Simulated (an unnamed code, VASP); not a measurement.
# Cross-check of B3H7N (P2_1/c) between VASP and the unnamed code, part 2 of 2

One calculation is typed for both programs; each brings its own data sets. How far apart do they land? The cell is taken from a series of runs on this material, whose earlier steps may have relaxed, scaled, displaced or heated it; both programs get it as it stands.

VASP 6.6.1 and the unnamed code.

So far. Step 2 (VASP: single point, PBE): The run ends at a pressure of -0.12 GPa, with forces up to 7.1 eV/Å. Step 3 (unnamed code: single point, PBE): The run ends at a pressure of -0.07 GPa, with forces up to 7.1 eV/Å.

## (4) Comparison

Known differences besides the potentials themselves: the cutoff is 420 eV in the unnamed code and 600 eV in VASP (PREC = Accurate, projectors in real space). Total energies have different zeros and are not compared.

Both answers:

| quantity | unnamed code | VASP | difference |
| --- | --- | --- | --- |
| pressure (GPa) | -0.07 | -0.12 | +0.06 |

Forces on 8 of the 132 atoms, those with the largest forces and the largest differences (eV/Å; atoms numbered as in POSCAR):

| atom | unnamed code x, y, z | VASP x, y, z |
| --- | --- | --- |
| B9 | 2.054, -5.919, -0.768 | 2.045, -5.900, -0.754 |
| B11 | -2.977, 6.156, 0.197 | -2.974, 6.144, 0.185 |
| B12 | -0.552, 4.618, -3.518 | -0.555, 4.610, -3.507 |
| B23 | -1.535, 5.105, 0.704 | -1.528, 5.073, 0.679 |
| B33 | 2.360, -5.696, -0.968 | 2.350, -5.673, -0.945 |
| B34 | -3.957, -5.866, -0.754 | -3.949, -5.844, -0.770 |
| B36 | 0.951, 4.889, -2.176 | 0.950, 4.871, -2.162 |
| N127 | 0.997, -2.539, -2.375 | 0.986, -2.502, -2.350 |

The forces differ by 7.2 meV/Å r.m.s., which is 0.5 % of the r.m.s. force of 1.566 eV/Å (both taken over all components). VASP's last cycles still show a density residual of 2e-03, so its state may not be settled.

## (5) Summary of results

| Property | Result |
| --- | --- |
| r.m.s. force difference (single point, PBE) | 0.46 % of the r.m.s. force |

The r.m.s. force difference is 0.46 % of the r.m.s. force (single point, PBE), within the 3 % picked in this series as the mark of a large difference. Such differences can come from data sets, numerical settings and the points named under the comparisons, not from the functional's error against experiment.

Run times and hardware (SCF, PBE, B3H7N, 132 atoms, k-mesh 1×1×1), on shared hosts:

| program | cutoff | hardware | wall time |
| --- | --- | --- | --- |
| VASP | 600 eV | 1 × NVIDIA H100 80GB HBM3 (shared with other runs) with 1 MPI rank × 3 threads of AMD EPYC 7R13 (Zen 3) | not given |
| unnamed code | 420 eV | 4 threads of Intel Xeon Platinum 8175M at 2.50GHz (Skylake/Cascade Lake) | 17 s |

[Hosts, paths, dates, database ids (printed as entryN), source tags and the programs' standing remarks are cut or masked in the printed files.]

[VASP runs that did not converge can be left out without a line of their own.]
